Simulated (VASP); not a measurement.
**A VASP study of GeSb2Te4 (r2SCAN + rVV10): structure first, properties next**

What structure does GeSb2Te4 take at this level, and what are its properties? The steps: full relaxation (r2SCAN + rVV10), second relaxation, density, ELF and potential (r2SCAN + rVV10), bands along the symmetry lines (r2SCAN + rVV10), density of states (r2SCAN + rVV10), optical spectrum (r2SCAN + rVV10), volume scan with r2SCAN + rVV10 and fit for r2SCAN + rVV10. The start is a computed cell from the Materials Project.

Calculated with VASP 6.6.1; r2SCAN with rVV10; plane waves and PAW (Ge_d, Sb, Te).

This is a report of a sequence of runs, with most program output left out.

### Step 1. Set-up

Before any relaxation, the start is as follows. The structure is trigonal, space group R3m (No. 160). Conventional cell: a = 4.309 Å, b = 4.309 Å, c = 41.691 Å, α = 90.00°, β = 90.00°, γ = 120.00°. Nearest to Ge lie 6 Te at 2.86 to 3.32 Å. Sb has 6 Te at 3.02 to 3.21 Å nearest. Nearest to Sb lie 6 Te at 3.03 to 3.16 Å. Te has 3 Ge at 2.86 Å nearest. Te has 3 Sb at 3.02 Å nearest. Nearest to Te lie 6 Sb at 3.16 to 3.21 Å. Farther neighbours and most contacts between anions are not listed.

As a file:

```cif
data_structure
_symmetry_space_group_name_H-M 'P 1'
_symmetry_Int_Tables_number 1
_cell_length_a 4.3095
_cell_length_b 4.3095
_cell_length_c 14.1181
_cell_angle_alpha 98.779
_cell_angle_beta 98.779
_cell_angle_gamma 60.000
_cell_volume 223.51
loop_
_atom_site_label
_atom_site_type_symbol
_atom_site_fract_x
_atom_site_fract_y
_atom_site_fract_z
_atom_site_occupancy
Ge1 Ge 0.57046 0.57046 0.71137 1
Sb2 Sb 0.42653 0.42653 0.27958 1
Sb3 Sb 0.99799 0.99799 0.99396 1
Te4 Te 0.86977 0.86977 0.60931 1
Te5 Te 0.13417 0.13417 0.40249 1
Te6 Te 0.71137 0.71137 0.13411 1
Te7 Te 0.28972 0.28972 0.86916 1
```

### Step 2. Full relaxation (r2SCAN + rVV10)

Properties are meant for the cell that this level of theory prefers, so cell and atoms are relaxed first (ISIF = 3) until forces and stress are small; EDIFFG sets the threshold. r2SCAN adds the kinetic-energy density, costs more than a GGA and is run with LASPH. LUSE_VDW switches on a nonlocal correlation term for dispersion.

Input file INCAR:

```
SYSTEM = GeSb2Te4
PREC = Accurate
ENCUT = 410
EDIFF = 1E-06
NELM = 100
ISMEAR = 0
SIGMA = 0.05
LREAL = .FALSE.
ALGO = Normal
METAGGA = R2SCAN
LUSE_VDW = .TRUE.
IVDW_NL = 2
BPARAM = 11.95
CPARAM = 0.0093
LASPH = .TRUE.
NBANDS = 31
LORBIT = 11
LWAVE = .FALSE.
LCHARG = .FALSE.
KPAR = 4
IBRION = 2
NSW = 60
ISIF = 3
EDIFFG = -0.01
```

Input file POSCAR:

```
GeSb2Te4
1.0
    2.1547300807      3.7321019763      0.0000000000
   -2.1547300807      3.7321019763      0.0000000000
    0.0000000000     -2.4880679842     13.8970814052
Ge Sb Te
1 2 4
Direct
    0.5704570000      0.5704570000      0.7113710000
    0.4265280000      0.4265280000      0.2795840000
    0.9979880000      0.9979880000      0.9939640000
    0.8697700000      0.8697700000      0.6093100000
    0.1341650000      0.1341650000      0.4024950000
    0.7113700000      0.7113700000      0.1341100000
    0.2897210000      0.2897210000      0.8691630000
```

Input file KPOINTS:

```
Automatic mesh
0
Gamma
6 6 6
0 0 0
```

The projector-augmented-wave data sets are Ge_d, Sb and Te (PBE family, release 64).

The run is started by

```bash
> mpirun -np 4 vasp_std
```

Run time: 45 min. Hardware: 4 MPI ranks of Intel Xeon 6975P-C (Granite Rapids), shared host; peak memory 2.6 GiB.

The gap is read on the k-mesh alone, so it is an upper bound where the band edges lie off the mesh. The PAW data sets were made with PBE, which is usual practice but a small mismatch for other functionals. The run keeps the 6 symmetry operations of its start, so it cannot find a distortion of lower symmetry.

Step by step (22 of 28):

| step | energy less that of the first step (eV) | largest force (eV/Å) | pressure (GPa) | volume (Å³) |
| --- | --- | --- | --- | --- |
| 1 | 0.0000 | 0.2688 | -1.35 | 223.51 |
| 2 | -0.0204 | 0.2076 | 0.86 | 214.91 |
| 4 | -0.0282 | 0.1059 | 0.03 | 217.92 |
| 5 | -0.0311 | 0.0845 | 0.02 | 217.90 |
| 6 | -0.0333 | 0.0651 | 0.01 | 217.86 |
| 7 | -0.0334 | 0.0694 | 0.00 | 217.85 |
| 9 | -0.0345 | 0.0549 | 0.08 | 217.79 |
| 10 | -0.0349 | 0.0421 | -0.07 | 218.42 |
| 11 | -0.0349 | 0.0418 | -0.13 | 218.66 |
| 13 | -0.0359 | 0.0405 | -0.14 | 218.70 |
| 14 | -0.0365 | 0.0380 | -0.15 | 218.77 |
| 15 | -0.0368 | 0.0363 | 0.10 | 217.75 |
| 16 | -0.0369 | 0.0369 | 0.04 | 218.04 |
| 18 | -0.0371 | 0.0244 | 0.01 | 218.07 |
| 19 | -0.0372 | 0.0213 | 0.01 | 218.11 |
| 20 | -0.0373 | 0.0122 | 0.01 | 218.24 |
| 22 | -0.0373 | 0.0195 | 0.03 | 218.31 |
| 23 | -0.0374 | 0.0173 | -0.02 | 218.50 |
| 24 | -0.0374 | 0.0162 | -0.04 | 218.58 |
| 25 | -0.0374 | 0.0123 | -0.02 | 218.59 |
| 27 | -0.0375 | 0.0109 | -0.01 | 218.62 |
| 28 | -0.0375 | 0.0070 | 0.02 | 218.56 |

| conventional cell, symmetrised | before | after | change |
| --- | --- | --- | --- |
| a (Å) | 4.309 | 4.246 | -1.5 % |
| b (Å) | 4.309 | 4.246 | -1.5 % |
| c (Å) | 41.691 | 42.005 | +0.8 % |
| volume (Å³/atom) | 31.93 | 31.22 | -2.2 % |

The atoms that moved most (Å, as changes of fractional coordinates times the final cell):

| atom | dx | dy | dz | length |
| --- | --- | --- | --- | --- |
| Te4 | 0.000 | 0.000 | 0.078 | 0.078 |
| Ge1 | 0.000 | 0.000 | 0.040 | 0.040 |
| Te5 | 0.000 | 0.000 | -0.032 | 0.032 |
| Sb3 | 0.000 | 0.000 | -0.029 | 0.029 |
| Sb2 | 0.000 | 0.000 | -0.023 | 0.023 |
| Te7 | 0.000 | 0.000 | -0.019 | 0.019 |
| Te6 | 0.000 | 0.000 | -0.015 | 0.015 |

Final coordinates:

```xyz
7
Lattice="2.1228 3.6767 0.0000 -2.1228 3.6767 0.0000 0.0000 -2.4511 14.0016" Properties=species:S:1:pos:R:3 pbc="T T T"
Ge    0.0000    2.4511   10.0008
Sb    0.0000    2.4511    3.8915
Sb    0.0000    4.9023   13.8876
Te    0.0000    4.9023    8.6093
Te    0.0000    0.0000    5.6035
Te    0.0000    4.9023    1.8626
Te    0.0000    0.0000   12.1509
```

Numbers from this step:

```
electrons                       : 48
bands                           : 31
irreducible k points            : 32
symmetry operations             : 6
free energy (TOTEN)             : -166.2288 eV
Fermi energy                    : 6.386 eV
pressure                        : 0.02028 GPa
metallic                        : no
valence top at k                : 0, 0, 0.5
conduction bottom at k          : 0, 0, 0.5
least direct gap at k           : 0, 0, 0.5
SCF cycles over all ionic steps : 169
gap on the k-mesh               : 0.2789 eV
least direct gap on the k-mesh  : 0.2789 eV
```

It ends with a largest force of 0.007 eV/Å and a pressure of 0.02 GPa.

### Step 3. Second relaxation

The basis stayed that of the start cell while the cell moved. A rerun from the cell reached resets it; the error of the finite cutoff stays.

INCAR is that of step 2.

Input file POSCAR:

```
GeSb2Te4
1.0
    2.1227536686      3.6767172060      0.0000000000
   -2.1227536686      3.6767172060      0.0000000000
    0.0000000000     -2.4511448040     14.0015751164
Ge Sb Te
1 2 4
Direct
    0.5714202061      0.5714202061      0.7142606182
    0.4259773897      0.4259773897      0.2779321691
    0.9972875464      0.9972875464      0.9918626392
    0.8716278502      0.8716278502      0.6148835505
    0.1334012778      0.1334012778      0.4002038333
    0.7110097043      0.7110097043      0.1330291129
    0.2892750256      0.2892750256      0.8678250768
```

KPOINTS is that of step 2.

The run is started by

```bash
> mpirun -np 4 vasp_std
```

Wall time 2.5 min (4 MPI ranks); peak memory 2.6 GiB; 9.7 min of CPU time.

Little changed from the start: no atom moved by 0.005 Å and no cell edge by 0.1 %.

This step gave:

| Quantity | Value |
| --- | --- |
| free energy (TOTEN) | -166.2268 eV |
| pressure | 0.002142 GPa |
| SCF cycles over all ionic steps | 14 |
| gap on the k-mesh | 0.2790 eV |
| least direct gap on the k-mesh | 0.2790 eV |

It ends with a largest force of 0.007 eV/Å and a pressure of 0.00 GPa. The volume moved by under 0.01 %: the run met its threshold at the first step.

### Step 4. Density, ELF and potential (r2SCAN + rVV10)

A single point on the relaxed cell gives a clean self-consistent state, with density, ELF and potential written out.

Edit INCAR of step 3 so:

```diff
@@ -18,7 +18,5 @@
 LWAVE = .FALSE.
-LCHARG = .FALSE.
-KPAR = 4
-IBRION = 2
-NSW = 60
-ISIF = 3
-EDIFFG = -0.01
+LCHARG = .TRUE.
+ISIF = 2
+LELF = .TRUE.
+LVHAR = .TRUE.
```

POSCAR is that of step 3.

KPOINTS is that of step 3.

The run is started by

```bash
> mpirun -np 4 vasp_std
```

The job ended after 1.7 min (4 MPI ranks; peak memory 1.2 GiB; 6.4 min of CPU time).

Numbers from this step:

```
electronic steps : 14
bands            : 32
pressure         : -2.83e-4 GPa
```

Valence electrons inside each PAW sphere by angular momentum. Sphere charges, by row:

| atom | s (e) | p (e) | d (e) | tot (e) |
| --- | --- | --- | --- | --- |
| Ge1 | 1.281 | 0.843 | 10.01 | 12.13 |
| Sb2 | 1.272 | 0.966 | 0.052 | 2.29 |
| Sb3 | 1.275 | 0.966 | 0.053 | 2.294 |
| Te4 | 1.394 | 1.956 | 0.028 | 3.378 |
| Te5 | 1.412 | 1.917 | 0.029 | 3.359 |
| Te6 | 1.394 | 1.974 | 0.034 | 3.402 |
| Te7 | 1.402 | 1.934 | 0.038 | 3.374 |

Electrostatic potential energy in the ac plane of the conventional cell at fractional y = 0.000, with atoms of Ge and Sb and Te within 0.2 Å of it. With pseudopotentials it is smooth inside the atoms' cores, unlike the true potential.

Ten even steps from '0' (-54 eV) to '9' (4 eV), each cell a mean:
```
45789999999864
99999999999999
45789999999864
01479999998620
99999999999999
99999999999999
11479999998621
34689999999754
99999999999999
55789999999865
00379999998620
99999999999999
99999999999999
13589999999742
88999999999998
99999988899999
23589999999743
23589999999742
99999988899999
99999999999999
01479999998621
45789999999864
99999999999999
01479999998621
```
Columns run along a (4.2 Å; values clipped at the 3rd and 97th percentile), rows up along c (42.0 Å), edges of the conventional cell, whose origin can differ from the input's. Atoms in or near the plane, at fractional coordinates: Ge at (0.00, 0.43), Sb at (0.00, 0.57), Sb at (0.00, 0.00), Te at (0.00, 0.13), Te at (0.00, 0.87), Te at (0.00, 0.29), Te at (0.00, 0.71).

Valence density in the ac plane of the conventional cell at fractional y = 0.000, with atoms of Ge and Sb and Te within 0.2 Å of it. It is the smooth field of the valence electrons, not physical close to the nuclei.

Values in units of 1e0 e/Å³, 24 rows by 14 columns, each cell a mean:
```
0.2 0.2 0.2 0.2 0.2 0.2 0.2 0.2 0.2 0.2 0.2 0.2 0.2 0.2
0.0 0.0 0.0 0.1 0.1 0.2 0.2 0.2 0.2 0.2 0.1 0.1 0.0 0.0
0.2 0.3 0.3 0.2 0.2 0.2 0.2 0.2 0.2 0.2 0.2 0.3 0.3 0.2
0.1 0.3 0.4 0.3 0.2 0.1 0.0 0.0 0.1 0.1 0.2 0.4 0.4 0.2
0.0 0.0 0.0 0.1 0.1 0.1 0.2 0.2 0.2 0.1 0.1 0.1 0.0 0.0
0.0 0.0 0.1 0.1 0.1 0.2 0.3 0.3 0.2 0.2 0.1 0.1 0.0 0.0
0.1 0.3 0.4 0.3 0.2 0.1 0.1 0.1 0.1 0.1 0.2 0.3 0.3 0.2
0.2 0.3 0.3 0.3 0.2 0.2 0.1 0.1 0.2 0.2 0.2 0.3 0.3 0.2
0.0 0.0 0.1 0.1 0.1 0.2 0.2 0.3 0.2 0.2 0.1 0.1 0.0 0.0
0.2 0.2 0.2 0.2 0.2 0.2 0.2 0.2 0.2 0.2 0.2 0.2 0.2 0.2
0.1 0.2 0.3 0.3 0.2 0.2 0.1 0.1 0.1 0.2 0.2 0.3 0.2 0.1
0.0 0.0 0.1 0.1 0.1 0.1 0.2 0.2 0.2 0.1 0.1 0.1 0.0 0.0
0.0 0.0 0.1 0.1 0.1 0.1 0.2 0.2 0.2 0.1 0.1 0.1 0.1 0.0
8.4 4.8 1.3 0.3 0.2 0.1 0.1 0.1 0.1 0.2 0.2 0.6 2.6 6.9
0.5 0.3 0.2 0.1 0.1 0.2 0.2 0.2 0.2 0.1 0.1 0.1 0.2 0.4
0.0 0.0 0.1 0.1 0.1 0.2 0.3 0.3 0.2 0.2 0.1 0.1 0.0 0.0
0.2 0.3 0.3 0.3 0.2 0.1 0.1 0.1 0.1 0.2 0.2 0.3 0.3 0.2
0.2 0.3 0.3 0.3 0.2 0.1 0.1 0.1 0.1 0.1 0.2 0.3 0.3 0.2
0.0 0.0 0.1 0.1 0.1 0.2 0.3 0.3 0.2 0.2 0.1 0.1 0.0 0.0
0.0 0.0 0.0 0.1 0.1 0.1 0.2 0.2 0.2 0.1 0.1 0.1 0.0 0.0
0.1 0.3 0.4 0.3 0.2 0.1 0.1 0.0 0.1 0.1 0.2 0.3 0.4 0.2
0.2 0.3 0.3 0.2 0.2 0.1 0.1 0.1 0.1 0.2 0.2 0.3 0.3 0.2
0.0 0.0 0.1 0.1 0.1 0.2 0.2 0.2 0.2 0.1 0.1 0.1 0.0 0.0
0.1 0.2 0.3 0.3 0.2 0.2 0.1 0.1 0.1 0.2 0.2 0.3 0.2 0.1
```
Columns run along a (4.2 Å), rows up along c (42.0 Å), edges of the conventional cell, whose origin can differ from the input's. Atoms in or near the plane, at fractional coordinates: Ge at (0.00, 0.43), Sb at (0.00, 0.57), Sb at (0.00, 0.00), Te at (0.00, 0.13), Te at (0.00, 0.87), Te at (0.00, 0.29), Te at (0.00, 0.71).

ELF in the ac plane of the conventional cell at fractional y = 0.000, with atoms of Ge and Sb and Te within 0.2 Å of it. It is the smooth field of the valence electrons, not physical close to the nuclei.

Ten even steps from '0' (0.03) to '9' (0.82), each cell a mean:
```
76665555555666
00024677653100
66666555556666
99986300157999
11124677753111
00024567653100
89985311246899
77766544456777
00024677753100
66655555555566
88876544457888
00124666653100
00124666653210
33555444445543
43334566643334
00024688753100
78876433356787
88876432356788
00024688763100
11124677753111
99986300157999
77765433345677
00023566643100
88876544456788
```
Columns run along a (4.2 Å), rows up along c (42.0 Å), edges of the conventional cell, whose origin can differ from the input's. Atoms in or near the plane, at fractional coordinates: Ge at (0.00, 0.43), Sb at (0.00, 0.57), Sb at (0.00, 0.00), Te at (0.00, 0.13), Te at (0.00, 0.87), Te at (0.00, 0.29), Te at (0.00, 0.71).

In this run the pressure is 0.00 GPa, small enough to go on.

### Step 5. Bands along the symmetry lines (r2SCAN + rVV10)

The mesh alone shows little of the dispersion and can miss band extrema, so KPOINTS_OPT adds a path through the symmetry points after the self-consistent cycle.

Edit INCAR of step 4 so:

```diff
@@ -15,8 +15,6 @@
 LASPH = .TRUE.
-NBANDS = 31
+NBANDS = 42
 LORBIT = 11
 LWAVE = .FALSE.
-LCHARG = .TRUE.
-ISIF = 2
-LELF = .TRUE.
-LVHAR = .TRUE.
+LCHARG = .FALSE.
+KPAR = 4
```

POSCAR is that of step 4.

KPOINTS is that of step 4.

Input file KPOINTS_OPT:

```
Line mode
12
Line-mode
Reciprocal
  0.00000000   0.00000000   0.00000000 GAMMA
  0.00000000   0.50000000   0.00000000 L

  0.00000000   0.50000000   0.00000000 L
 -0.34354891   0.32822554   0.17177446 B1

 -0.32822554   0.32822554   0.50000000 B
  0.00000000   0.00000000   0.50000000 Z

  0.00000000   0.00000000   0.50000000 Z
  0.00000000   0.00000000   0.00000000 GAMMA

  0.00000000   0.00000000   0.00000000 GAMMA
 -0.33588723   0.33588723   0.00000000 X

 -0.33588723   0.32822554   0.33588723 Q
 -0.50000000   0.00000000   0.50000000 F

 -0.50000000   0.00000000   0.50000000 F
 -0.49233832   0.00000000   0.66411277 P1

 -0.49233832   0.00000000   0.66411277 P1
  0.00000000   0.00000000   0.50000000 Z

  0.00000000   0.50000000   0.00000000 L
  0.00000000   0.49233832   0.33588723 P
```

The run is started by

```bash
> mpirun -np 4 vasp_std
```

Elapsed: 5.4 min, on 4 MPI ranks; peak memory 2.7 GiB; 21 min of CPU time.

Spin-orbit coupling is off here; with elements this heavy it splits and shifts levels by tenths of an eV or more. The cell is typed on its shortest vectors, so the axes of tensors and the coordinates of k-points follow the printed cell and not the standard setting.

Numbers from this step:

- bands: 42
- pressure: 0.01177 GPa
- least gap on mesh and path: 0.2661 eV
- least direct gap on mesh and path: 0.2788 eV
- conduction bottom at k: -0.03054, 0.03054, 0

The electronic bands at the labelled points (eV, zero at the valence-band top; v1 is the highest filled band, c1 the lowest empty one):

| point | v4 | v3 | v2 | v1 | c1 | c2 | c3 | c4 |
| --- | --- | --- | --- | --- | --- | --- | --- | --- |
| Γ | -1.57 | -1.57 | -0.91 | -0.09 | 0.37 | 0.37 | 0.45 | 1.26 |
| 0.45 of the way | -1.95 | -1.55 | -0.85 | -0.58 | 0.84 | 0.86 | 1.24 | 1.97 |
| L | -2.08 | -1.89 | -1.61 | -1.24 | 0.60 | 0.87 | 1.07 | 1.91 |
| 0.55 of the way | -2.41 | -1.91 | -1.15 | -1.04 | 0.70 | 1.02 | 1.26 | 2.73 |
| B1 | -2.72 | -1.68 | -1.40 | -1.11 | 0.95 | 1.37 | 1.43 | 2.89 |
| jump to B | -2.72 | -1.68 | -1.40 | -1.11 | 0.95 | 1.37 | 1.43 | 2.89 |
| 0.55 of the way | -2.12 | -1.34 | -1.14 | -0.51 | 0.64 | 1.33 | 1.57 | 1.99 |
| Z | -1.48 | -1.48 | -1.24 | 0.00 | 0.28 | 0.28 | 0.42 | 1.44 |
| 0.45 of the way | -1.51 | -1.51 | -1.05 | -0.04 | 0.32 | 0.32 | 0.43 | 1.36 |
| Γ | -1.57 | -1.57 | -0.91 | -0.09 | 0.37 | 0.37 | 0.45 | 1.26 |
| 0.45 of the way | -1.38 | -1.17 | -1.15 | -0.51 | 0.76 | 0.95 | 1.11 | 1.77 |
| X | -2.65 | -1.78 | -1.26 | -1.22 | 1.03 | 1.15 | 1.67 | 2.67 |
| jump to Q | -2.65 | -1.78 | -1.26 | -1.22 | 1.03 | 1.15 | 1.67 | 2.67 |
| 0.45 of the way | -2.51 | -1.98 | -1.29 | -1.19 | 1.08 | 1.23 | 1.67 | 2.37 |
| F | -2.66 | -2.27 | -1.71 | -0.67 | 0.35 | 0.79 | 1.54 | 1.90 |
| 0.55 of the way | -2.63 | -2.18 | -1.72 | -0.72 | 0.39 | 0.80 | 1.42 | 1.90 |
| P1 | -2.55 | -2.03 | -1.75 | -0.82 | 0.49 | 0.84 | 1.21 | 1.91 |
| 0.45 of the way | -1.93 | -1.49 | -1.48 | -0.24 | 0.51 | 0.81 | 1.38 | 2.15 |
| Z | -1.48 | -1.48 | -1.24 | 0.00 | 0.28 | 0.28 | 0.42 | 1.44 |
| jump to L | -2.08 | -1.89 | -1.61 | -1.24 | 0.60 | 0.87 | 1.07 | 1.91 |
| 0.55 of the way | -2.29 | -1.83 | -1.74 | -1.08 | 0.70 | 0.85 | 0.97 | 1.91 |
| P | -2.55 | -2.03 | -1.75 | -0.82 | 0.49 | 0.84 | 1.21 | 1.91 |

Of the projections kept (Ge, Sb, Te), the largest for each band there; the rest of the weight can lie on other orbitals:

| point | v4 | v3 | v2 | v1 | c1 | c2 | c3 | c4 |
| --- | --- | --- | --- | --- | --- | --- | --- | --- |
| Γ | Te 0.95 | Te 0.95 | Te 0.56 | Te 0.61 | Sb 0.55 | Sb 0.55 | Te 0.60 | Te 0.43 |
| L | Te 0.91 | Te 0.96 | Te 0.62 | Te 0.61 | Sb 0.45 | Te 0.59 | Te 0.52 | Te 0.40 |
| B1 | Te 0.67 | Te 0.77 | Te 0.71 | Te 0.78 | Te 0.45 | Te 0.54 | Te 0.50 | Te 0.52 |
| B | Te 0.67 | Te 0.77 | Te 0.71 | Te 0.78 | Te 0.45 | Te 0.54 | Te 0.50 | Te 0.52 |
| Z | Te 0.92 | Te 0.92 | Te 0.61 | Te 0.59 | Sb 0.55 | Sb 0.55 | Te 0.60 | Sb 0.47 |
| Γ | Te 0.95 | Te 0.95 | Te 0.56 | Te 0.61 | Sb 0.55 | Sb 0.55 | Te 0.60 | Te 0.43 |

The path finds the gap of the mesh within 0.02 eV, so the mesh comes close to both band edges.

### Step 6. Density of states (r2SCAN + rVV10)

A density of states needs more k-points than a total energy; ISMEAR = -5 takes tetrahedra, and LORBIT projects the states on the PAW spheres. The mesh is finer than in the run before.

Edit INCAR of step 5 so:

```diff
@@ -5,3 +5,3 @@
 NELM = 100
-ISMEAR = 0
+ISMEAR = -5
 SIGMA = 0.05
@@ -20 +20,2 @@
 KPAR = 4
+NEDOS = 2001
```

POSCAR is that of step 5.

Input file KPOINTS:

```
Automatic mesh
0
Gamma
9 9 9
0 0 0
```

The run is started by

```bash
> mpirun -np 4 vasp_std
```

Elapsed: 4.8 min, on 4 MPI ranks; peak memory 3.5 GiB; 19 min of CPU time.

Numbers from this step:

- irreducible k points: 85
- free energy (TOTEN): -166.2121 eV
- Fermi energy: 6.246 eV
- pressure: 0.04612 GPa
- valence top at k: 0, 0, 0.4444
- conduction bottom at k: 0, 0, 0.4444
- least direct gap at k: 0, 0, 0.4444
- gap on the k-mesh: 0.2918 eV
- least direct gap on the k-mesh: 0.2918 eV

The density of states has structure finer than the step of the table below, so its rows give means over 0.5 eV, whole bins alone (the curve runs from -12.0 to 2.22 eV). Peaks (eV: height): total -11.81: 8.06, -11.66: 6.61, -3.41: 6.73, 0.91: 7.92; Te p -3.41: 1.91, -2.41: 2.03, -1.87: 2.10, -0.94: 2.43; Sb p -5.72: 0.408, -3.41: 0.642, 0.91: 1.62, 1.99: 0.624; Ge p -3.33: 0.277, -2.79: 0.362, 0.91: 0.217, 1.99: 0.550; Te s -11.81: 4.90, -11.66: 4.21, -9.42: 1.04.

States under -12.0 eV and over 2.2 eV are left out. The density of states by energy, zero at the valence-band top; means over each step; 7 of 8 lines; values in states/eV/cell:

| energy (eV) | total | Te p | Sb p | Ge p | Te s | Sb s | Ge s |
| --- | --- | --- | --- | --- | --- | --- | --- |
| -11.5 | 3.70 | 0.0141 | 0.0209 | 0.0342 | 2.33 | 0.0336 | 0.0783 |
| -11.0 | 5.8e-4 | 0 | 0 | 0 | 0 | 0 | 0 |
| -10.5 | 0.0443 | 0.00195 | 1.2e-4 | 1.9e-5 | 0.00298 | 0.0210 | 1.6e-4 |
| -10.0 | 2.55 | 0.105 | 0.00890 | 0.00134 | 0.261 | 1.15 | 0.0114 |
| -9.5 | 3.29 | 0.129 | 0.0155 | 0.00445 | 0.620 | 1.27 | 0.0364 |
| -9.0 | 1.05 | 0.0447 | 0.00580 | 0.00154 | 0.199 | 0.328 | 0.106 |
| -8.5 | 2.32 | 0.134 | 0.00691 | 0.00992 | 0.301 | 0.258 | 0.781 |
| -8.0 | 1.41 | 0.0800 | 0.00523 | 0.00648 | 0.269 | 0.181 | 0.393 |
| -7.5 | 0.631 | 0.0385 | 0.00281 | 0.00313 | 0.121 | 0.0277 | 0.231 |
| -7.0 | 0.481 | 0.0288 | 0.00298 | 0.00171 | 0.109 | 0.0325 | 0.160 |
| -6.5 | 0.203 | 0.0110 | 0.00115 | 4.7e-4 | 0.0525 | 0.0219 | 0.0595 |
| -6.0 | 1.20 | 0.268 | 0.150 | 0.0126 | 0.0142 | 7.4e-4 | 0.00105 |
| -5.5 | 1.70 | 0.391 | 0.215 | 0.0216 | 0.0133 | 0.00351 | 0.00295 |
| -5.0 | 3.37 | 0.818 | 0.376 | 0.0808 | 0.0347 | 0.0218 | 0.00741 |
| -4.5 | 4.56 | 1.17 | 0.503 | 0.124 | 0.0540 | 0.0276 | 0.0123 |
| -4.0 | 5.20 | 1.42 | 0.550 | 0.150 | 0.0655 | 0.0310 | 0.0192 |
| -3.5 | 6.21 | 1.76 | 0.600 | 0.238 | 0.0931 | 0.0514 | 0.0335 |
| -3.0 | 5.02 | 1.49 | 0.439 | 0.250 | 0.0812 | 0.0445 | 0.0270 |
| -2.5 | 5.16 | 1.69 | 0.367 | 0.249 | 0.0821 | 0.0443 | 0.0269 |
| -2.0 | 4.65 | 1.74 | 0.170 | 0.191 | 0.0516 | 0.0836 | 0.0394 |
| -1.5 | 4.09 | 1.67 | 0.0933 | 0.0936 | 0.0374 | 0.136 | 0.0472 |
| -1.0 | 5.04 | 1.89 | 0.125 | 0.116 | 0.0429 | 0.320 | 0.152 |
| -0.5 | 1.50 | 0.523 | 0.0633 | 0.0565 | 0.0241 | 0.0622 | 0.0847 |
| 0.0 | 0.219 | 0.0715 | 0.0149 | 0.00518 | 0.00817 | 0.00648 | 0.0139 |
| 0.5 | 2.46 | 0.386 | 0.501 | 0.0796 | 0.0958 | 0.0227 | 0.0367 |
| 1.0 | 6.61 | 1.23 | 1.31 | 0.171 | 0.221 | 0.0582 | 0.0709 |
| 1.5 | 3.77 | 0.801 | 0.707 | 0.126 | 0.0981 | 0.0510 | 0.0483 |

The gap on this mesh is 0.29 eV. In the top eV of the valence band the largest shares in the PAW spheres are Te p 36 % and Sb s 5 %; in the lowest eV of the conduction band, Sb p 20 % and Te p 18 %. The rest lies in smaller channels or between the spheres.

[end of part 1 of 2]

[Lines on the potential files, build, host, timing and source positions are cut from VASP's logs without a mark.]

[Logs are printed without paths, hosts, clocks, repeated set-up lines and the standing remarks that a program may print on its own settings, such as how far it seeks lower states.]

[Hosts, paths, dates, database ids (printed as entryN), source tags and the programs' standing remarks are cut or masked in the printed files.]

[A measured line is paired with the nearest computed mode of its activity, which favours agreement.]

[In band tables of VASP the shares of atoms and orbitals are scaled to a sum of 1 inside the atoms' spheres.]
